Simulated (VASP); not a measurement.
Set up this calculation in VASP 6.6.1, as the native input.

- Task: single point
- Functional: PBE
- Potentials or basis: VASP PAW PBE potentials, release 64 (Bi_d, Rh_pv)
- Cutoff: 520 eV
- k mesh: 6 × 6 × 6
- Occupations: gaussian, width 0.1 eV
- Spin: no spin polarisation
- Dipole correction: no
- Further INCAR settings: ALGO = Normal; EDIFF = 1e-06; NBANDS = 30

The structure of BiRh2 lies in POSCAR:

```
BiRh2
1.0
    0.0000000000      3.1054996165      3.1054996165
    3.1054996165      0.0000000000      3.1054996165
    3.1054996165      3.1054996165      0.0000000000
Bi Rh
1 2
Direct
    0.0000000000      0.0000000000      0.0000000000
    0.2500000000      0.2500000000      0.2500000000
    0.7500000000      0.7500000000      0.7500000000
```

The cell isn't the ideal one: Ir -> Rh, P -> Bi on all its sites, cell and atoms relaxed.

These files were run (other wordings do the same):

INCAR

```
ALGO = Normal ; EDIFF = 1E-6
ENCUT = 520 ; GGA = PE
ISIF = 2 ; ISMEAR = 0
LASPH = True ; LCHARG = True
LELF = True ; LREAL = False
LVHAR = True ; LWAVE = False
NBANDS = 30 ; NELM = 100
PREC = Accurate ; SIGMA = 0.1
```

KPOINTS

```
k-points
0
Gamma
  6 6 6
```

Potentials or basis: VASP PAW PBE potentials, release 64 (Bi_d, Rh_pv).

Command:

```console
$ cat potpaw_PBE.64/Bi_d/POTCAR potpaw_PBE.64/Rh_pv/POTCAR > POTCAR
$ mpirun -np 1 vasp_std > vasp.out
```

It gave:

```yaml
Pressure: 0.2 GPa
Band_gap_on_the_k_mesh: none (metal or under the smearing width)
```

Caveat: spin-orbit coupling is left out, which moves the levels of the heavy elements.

Wall time 31 s on 1 thread of Intel(R) Xeon(R) Platinum 8259CL CPU @ 2.50GHz (Skylake/Cascade Lake) (shared host), peak memory 0.2 GiB.
